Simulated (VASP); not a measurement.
# AlV (Cmmm) in VASP: single point with r2SCAN

Aim: the single point of AlV with r2SCAN.

Everything below comes from runs of VASP 6.6.1. Logs are shortened: lines on timing, memory, paths and dates and some standing lists are left out, and cuts for length are marked.

## 1. The cell of the first run

It takes space group Cmmm (No. 65, orthorhombic). Conventional cell: a = 3.536 Å, b = 3.912 Å, c = 4.054 Å, α = 90.00°, β = 90.00°, γ = 90.00°. Within 3.6 Å of Al (site symmetry mmm) lie 6 Al at 2.64 to 3.54 Å and 8 V at 2.69 to 2.82 Å. Within 3.6 Å of V (site symmetry mmm) lie 6 V at 2.64 to 3.54 Å and 8 Al at 2.69 to 2.82 Å.

## 2. Single point, r2SCAN, collinear spin, ferromagnetic start

Contents of POSCAR:

```
AlV
1.0
    1.7681720000     -1.9561170000      0.0000000000
    1.7681720000      1.9561170000      0.0000000000
    0.0000000000      0.0000000000      4.0544070000
Al V
1 1
Direct
    0.0000000000      0.0000000000      0.0000000000
    0.5000000000      0.5000000000      0.5000000000
```

Contents of INCAR.step1:

```
SYSTEM = AlV
  PREC = Accurate
  ENCUT = 520
  ISMEAR = 0
  SIGMA = 0.05
  LREAL = .FALSE.
  LASPH = .TRUE.
  NELM = 150
  ISPIN = 2
  MAGMOM = 0 2
  LMAXMIX = 4
  NBANDS = 19
  GGA = PE
  ALGO = Normal
  EDIFF = 1E-4
  LWAVE = .TRUE.
  LCHARG = .FALSE.
```

Contents of INCAR.step2:

```
SYSTEM = AlV
  PREC = Accurate
  ENCUT = 520
  EDIFF = 1E-6
  ISMEAR = 0
  SIGMA = 0.05
  LREAL = .FALSE.
  LASPH = .TRUE.
  NELM = 150
  ALGO = Normal
  ISIF = 2
  LWAVE = .FALSE.
  LCHARG = .FALSE.
  ISPIN = 2
  MAGMOM = 0 2
  LORBIT = 11
  LMAXMIX = 4
  METAGGA = R2SCAN
  LMIXTAU = .TRUE.
  NBANDS = 19
  ISTART = 1
```

Contents of KPOINTS:

```
Automatic mesh
0
G
  8 8 6
  0 0 0
```

Potentials or basis: VASP PAW PBE potentials, release 64 (Al, V_sv).

Started as:

```
$ cat potpaw_PBE.64/Al/POTCAR potpaw_PBE.64/V_sv/POTCAR > POTCAR
$ cp INCAR.step1 INCAR
$ mpirun -np 1 vasp_std > vasp.out
$ cp INCAR.step2 INCAR
$ mpirun -np 1 vasp_std > vasp.out
```

OUTCAR:

```text
SYSTEM = AlV
   PREC = Accurate
   ENCUT = 520
   EDIFF = 1E-6
   ISMEAR = 0
   LREAL = .FALSE.
   LASPH = .TRUE.
   NELM = 150
   ISIF = 2
   ISPIN = 2
   LORBIT = 11
   METAGGA = R2SCAN
   ISTART = 1

 ion  position               nearest neighbor table
   1  0.000  0.000  0.000-   2 2.69   2 2.69   2 2.69   2 2.69   2 2.82   2 2.82   2 2.82   2 2.82

   2  0.500  0.500  0.500-   1 2.69   1 2.69   1 2.69   1 2.69   1 2.82   1 2.82   1 2.82   1 2.82

  LATTYP: Found a base centered orthorhombic cell.
 ALAT       =     3.5363440000
 B/A-ratio  =     1.1062933923
 C/A-ratio  =     1.1464967775

  Lattice vectors:

 A1 = (   1.7681720000,  -1.9561170000,   0.0000000000)
 A2 = (   1.7681720000,   1.9561170000,   0.0000000000)
 A3 = (   0.0000000000,   0.0000000000,   4.0544070000)

Analysis of symmetry for initial positions (statically):
=====================================================================
 Subroutine PRICEL returns:
 Original cell was already a primitive cell.

 Routine SETGRP: Setting up the symmetry group for a
 base centered orthorhombic supercell.

 Subroutine GETGRP returns: Found  8 space group operations
 (whereof  8 operations were pure point group operations)
 out of a pool of  8 trial point group operations.

The static configuration has the point symmetry D_2h.

Analysis of symmetry for dynamics (positions and initial velocities):
=====================================================================
 Subroutine PRICEL returns:
 Original cell was already a primitive cell.

 Routine SETGRP: Setting up the symmetry group for a
 base centered orthorhombic supercell.

 Subroutine GETGRP returns: Found  8 space group operations
 (whereof  8 operations were pure point group operations)
 out of a pool of  8 trial point group operations.

The dynamic configuration has the point symmetry D_2h.

Analysis of structural, dynamic, and magnetic symmetry:
=====================================================================
 Subroutine PRICEL returns:
 Original cell was already a primitive cell.

 Routine SETGRP: Setting up the symmetry group for a
 base centered orthorhombic supercell.

 Subroutine GETGRP returns: Found  8 space group operations
 (whereof  8 operations were pure point group operations)
 out of a pool of  8 trial point group operations.

The overall configuration has the point symmetry D_2h.

 Subroutine INISYM returns: Found  8 space group operations
 (whereof  8 operations are pure point group operations),
 and found     1 'primitive' translations

----------------------------------------------------------------------------------------

                                     Primitive cell

  volume of cell :      28.0464

  direct lattice vectors                    reciprocal lattice vectors
     1.768172000 -1.956117000  0.000000000     0.282777920 -0.255608432  0.000000000
     1.768172000  1.956117000  0.000000000     0.282777920  0.255608432  0.000000000
     0.000000000  0.000000000  4.054407000     0.000000000  0.000000000  0.246645194

  length of vectors
     2.636821181  2.636821181  4.054407000     0.381181089  0.381181089  0.246645194

  position of ions in fractional coordinates (direct lattice)
     0.000000000  0.000000000  0.000000000
     0.500000000  0.500000000  0.500000000

  ion indices of the primitive-cell ions
   primitive index   ion index
                 1           1
                 2           2

----------------------------------------------------------------------------------------

 KPOINTS: Automatic mesh

Automatic generation of k-mesh.
 Grid dimensions read from file:
 generate k-points for:    8    8    6

 Generating k-lattice:

  Cartesian coordinates                     Fractional coordinates (reciprocal lattice)
     0.035347240 -0.031951054  0.000000000     0.125000000 -0.000000000  0.000000000
     0.035347240  0.031951054  0.000000000    -0.000000000  0.125000000  0.000000000
     0.000000000  0.000000000  0.041107532     0.000000000  0.000000000  0.166666667

  Length of vectors
     0.047647636  0.047647636  0.041107532

  Shift w.r.t. Gamma in fractional coordinates (k-lattice)
     0.000000000  0.000000000  0.000000000

 Subroutine IBZKPT returns following result:
 ===========================================

 Found     84 irreducible k-points:

 Following reciprocal coordinates:
            Coordinates               Weight
  0.000000  0.000000  0.000000      1.000000
  0.125000  0.000000  0.000000      4.000000
  0.250000  0.000000  0.000000      4.000000
  0.375000 -0.000000  0.000000      4.000000
  0.500000  0.000000  0.000000      2.000000
  0.125000  0.125000  0.000000      2.000000
[... 16 lines left out ...]
  0.125000  0.000000  0.166667      8.000000
  0.250000  0.000000  0.166667      8.000000
 [... further k-points ...]
   k-points           NKPTS =     84   k-points in BZ     NKDIM =     84   number of bands    NBANDS=     19
   number of dos      NEDOS =    301   number of ions     NIONS =      2
   total plane-waves  NPLWV =  12000
   dimension x,y,z NGX =    20 NGY =   20 NGZ =   30
   dimension x,y,z NGXF=    40 NGYF=   40 NGZF=   60
   ions per type =               1   1
   NGX,Y,Z   is equivalent  to a cutoff of  12.61, 12.61, 12.30 a.u.
   NGXF,Y,Z  is equivalent  to a cutoff of  25.22, 25.22, 24.60 a.u.
 SYSTEM =  AlV
   PREC   = accura    normal or accurate (medium, high low for compatibility)
   ISTART =      1    job   : 0-new  1-cont  2-samecut
   ICHARG =      0    charge: 1-file 2-atom 10-const
   ISPIN  =      2    spin polarized calculation?
   LNONCOLLINEAR =      F non collinear calculations
   LSORBIT =      F    spin-orbit coupling
   LASPH  =      T    aspherical Exc in radial PAW
   ENCUT  =  520.0 eV  38.22 Ry    6.18 a.u.   4.90  4.90  7.54*2*pi/ulx,y,z
   NELM   =    150;   NELMIN=  2; NELMDL=  0     # of ELM steps
   EDIFF  = 0.1E-05   stopping-criterion for ELM
   LREAL  =      F    real-space projection
   EDIFFG = 0.1E-04   stopping-criterion for IOM
   NSW    =      0    number of steps for IOM
   IBRION =     -1    ionic relax: 0-MD 1-quasi-New 2-CG
   NFREE  =      0    steps in history (QN), initial steepest desc. (CG)
   ISIF   =      2    stress and relaxation
   ISYM   =      2    0-nonsym 1-usesym 2-fastsym
   POTIM  = 0.5000    time-step for ionic-motion
   TEBEG  =    0.0;   TEEND  =   0.0 temperature during run
   PSTRESS=    0.0 pullay stress
   NELECT =      16.0000    total number of electrons
   NUPDOWN=      -1.0000    fix difference up-down
   EMIN   =  10.00;   EMAX   =-10.00  energy-range for DOS
   EFERMI =   0.00;   METHOD = LEGACY
   ISMEAR =     0;   SIGMA  =   0.05  broadening in eV -4-tet -1-fermi 0-gaus
   EFERMI_NEDOS =   21; number of points for ismear=-14 and -15
   IALGO  =     38    algorithm
   IMIX   =      4    mixing-type and parameters
     AMIX     =   0.40;   BMIX     =  1.00
     AMIX_MAG =   1.60;   BMIX_MAG =  1.00
  volume/ion in A,a.u.               =      14.02        94.63
  Fermi-wavevector in a.u.,A,eV,Ry     =   1.357759  2.565792 25.082459  1.843509
  Thomas-Fermi vector in A             =   2.484650
   LORBIT       =     11    0 simple, 1 ext, 2 COOP (PROOUT), +10 PAW based schemes
   METAGGA = R2SCAN    functional components
   LHFCALC =     F    Hartree Fock is set to
   AEXX    =    0.0000 exact exchange contribution
   IVDW    =     0    specifies the selected vdW correction
   LEPSILON=     F    determine dielectric tensor
   LRPA    =     F    only Hartree local field effects (RPA)
 spin polarized calculation
 Gauss-broadening in eV      SIGMA  =   0.05
  energy-cutoff  :      520.00
  volume of cell :       28.05
 maximum number of plane-waves:       780
   NGX =  9   NGY =  9   NGZ = 15

 number of electron      16.0000010 magnetization      -0.0004243

 number of electron      16.0000010 magnetization       0.0003606

 Free energy of the ion-electron system (eV)
  ---------------------------------------------------
  ext. energy  EPLUGINS =         0.00000000
  ---------------------------------------------------
  free energy    TOTEN  =       -21.41499234 eV

  energy without entropy =      -21.41217624  energy(sigma->0) =      -21.41358429

 E-fermi :   9.4621     XC(G=0): -12.6445

 val. band max:        9.4169200249   @ k =   0.5000   0.2500   0.1667
 cond. band min:       9.4658756618   @ k =  -0.3750   0.2500   0.5000
 fundamental gap:      0.0489556369
 Fermi energy:         9.4620600237

 spin component 1

 k-point     1 :       0.0000    0.0000    0.0000
  band No.  band energies     occupation
      1     -57.2169      1.00000
      2     -30.0640      1.00000
      3     -29.6082      1.00000
      4     -29.5417      1.00000
      5      -1.0998      1.00000
      6       6.5750      1.00000
[... 11 lines left out ...]
     18      29.4968      0.00000
     19      29.6461      0.00000

 k-point     2 :       0.1250    0.0000    0.0000
  band No.  band energies     occupation
      1     -57.2058      1.00000
      2     -30.0538      1.00000
      3     -29.6701      1.00000
      4     -29.5594      1.00000
      5      -0.7297      1.00000
      6       6.8683      1.00000
[... 11 lines left out ...]
     18      29.3882      0.00000
     19      29.6231      0.00000

 k-point     3 :       0.2500    0.0000    0.0000
  band No.  band energies     occupation
      1     -57.1789      1.00000
      2     -30.0289      1.00000
      3     -29.8675      1.00000
      4     -29.5510      1.00000
      5       0.3509      1.00000
      6       7.3791      1.00000
[... 434 lines left out ...]
      1     -57.2057      1.00000
      2     -30.0563      1.00000
      3     -29.6700      1.00000
      4     -29.5593      1.00000
      5      -0.4769      1.00000
      6       5.7931      1.00000
[... 11 lines left out ...]
     18      28.2983      0.00000
     19      29.4779      0.00000

 k-point    24 :       0.2500    0.0000    0.1667
  band No.  band energies     occupation
      1     -57.1788      1.00000
      2     -30.0311      1.00000
      3     -29.8673      1.00000
      4     -29.5510      1.00000
      5       0.5753      1.00000
      6       6.3926      1.00000
[... 11 lines left out ...]
     18      28.6350      0.00000
     19      29.8555      0.00000

 [... further k-points ...]

 spin component 2

 k-point     1 :       0.0000    0.0000    0.0000
  band No.  band energies     occupation
      1     -57.2165      1.00000
      2     -30.0635      1.00000
      3     -29.6079      1.00000
      4     -29.5414      1.00000
      5      -1.0998      1.00000
      6       6.5753      1.00000
[... 11 lines left out ...]
     18      29.4970      0.00000
     19      29.6461      0.00000

 k-point     2 :       0.1250    0.0000    0.0000
  band No.  band energies     occupation
      1     -57.2054      1.00000
      2     -30.0532      1.00000
      3     -29.6698      1.00000
      4     -29.5591      1.00000
      5      -0.7296      1.00000
      6       6.8686      1.00000
[... 11 lines left out ...]
     18      29.3883      0.00000
     19      29.6232      0.00000

 k-point     3 :       0.2500    0.0000    0.0000
  band No.  band energies     occupation
      1     -57.1785      1.00000
      2     -30.0283      1.00000
      3     -29.8672      1.00000
      4     -29.5507      1.00000
      5       0.3510      1.00000
      6       7.3793      1.00000
[... 434 lines left out ...]
      1     -57.2053      1.00000
      2     -30.0558      1.00000
      3     -29.6697      1.00000
      4     -29.5590      1.00000
      5      -0.4769      1.00000
      6       5.7932      1.00000
[... 11 lines left out ...]
     18      28.2985      0.00000
     19      29.4780      0.00000

 k-point    24 :       0.2500    0.0000    0.1667
  band No.  band energies     occupation
      1     -57.1785      1.00000
      2     -30.0305      1.00000
      3     -29.8670      1.00000
      4     -29.5507      1.00000
      5       0.5754      1.00000
      6       6.3927      1.00000
[... 11 lines left out ...]
     18      28.6351      0.00000
     19      29.8556      0.00000

 [... further k-points ...]

------------------------ aborting loop because EDIFF is reached ----------------------------------------

  FORCE on cell =-STRESS in cart. coord.  units (eV):
  Direction    XX          YY          ZZ          XY          YZ          ZX
  --------------------------------------------------------------------------------------
  -------------------------------------------------------------------------------------
  Total        0.1275536      0.0585376     -0.1494946      0.0000000      0.0000000      0.0000000
  in kB        7.2866277      3.3440174     -8.5400328      0.0000000      0.0000000      0.0000000
  external PRESSURE =       0.6968708 kB  Pullay stress =       0.0000000 kB

 VOLUME and BASIS-vectors are now :
 -----------------------------------------------------------------------------
  energy-cutoff  :      520.00
  volume of cell :       28.05
      direct lattice vectors                 reciprocal lattice vectors
     1.768172000 -1.956117000  0.000000000     0.282777920 -0.255608432  0.000000000
     1.768172000  1.956117000  0.000000000     0.282777920  0.255608432  0.000000000
     0.000000000  0.000000000  4.054407000     0.000000000  0.000000000  0.246645194

 POSITION                                       TOTAL-FORCE (eV/Angst)
 -----------------------------------------------------------------------------------
      0.00000      0.00000      0.00000        -0.000000     -0.000000      0.000000
      1.76817      0.00000      2.02720         0.000000      0.000000      0.000000
 -----------------------------------------------------------------------------------
    total drift:                                0.000000      0.000000      0.000000

  FREE ENERGIE OF THE ION-ELECTRON SYSTEM (eV)
  ---------------------------------------------------
  free  energy   TOTEN  =       -21.4149923389 eV

  energy  without entropy=      -21.4121762354  energy(sigma->0) =      -21.41358429

 total charge

# of ion       s       p       d       tot
------------------------------------------
    1        0.411   0.461   0.000   0.872
    2        2.284   6.202   3.068  11.554
--------------------------------------------------
tot          2.695   6.663   3.068  12.426

 magnetization (x)

# of ion       s       p       d       tot
------------------------------------------
    1       -0.000  -0.000   0.000  -0.000
    2        0.000   0.000   0.000   0.000
--------------------------------------------------
tot         -0.000  -0.000   0.000   0.000
```

Run time: 4.8 min. Hardware: 1 thread of AMD EPYC 7R13 (Zen 3), shared host; peak memory 0.16 GiB.

What came out:

```yaml
Free_energy: -21.4150 eV
Pressure: 0.1 GPa
Band_gap_on_the_k_mesh: zero (filled and empty bands overlap)
Net_moment: 0.00 μB per cell
Valence_electrons_inside_the_program's_atomic_spheres: Al 0.87; V 11.55
```

Caveat: the PAW data sets were made with another functional, which shifts forces and pressure a little.
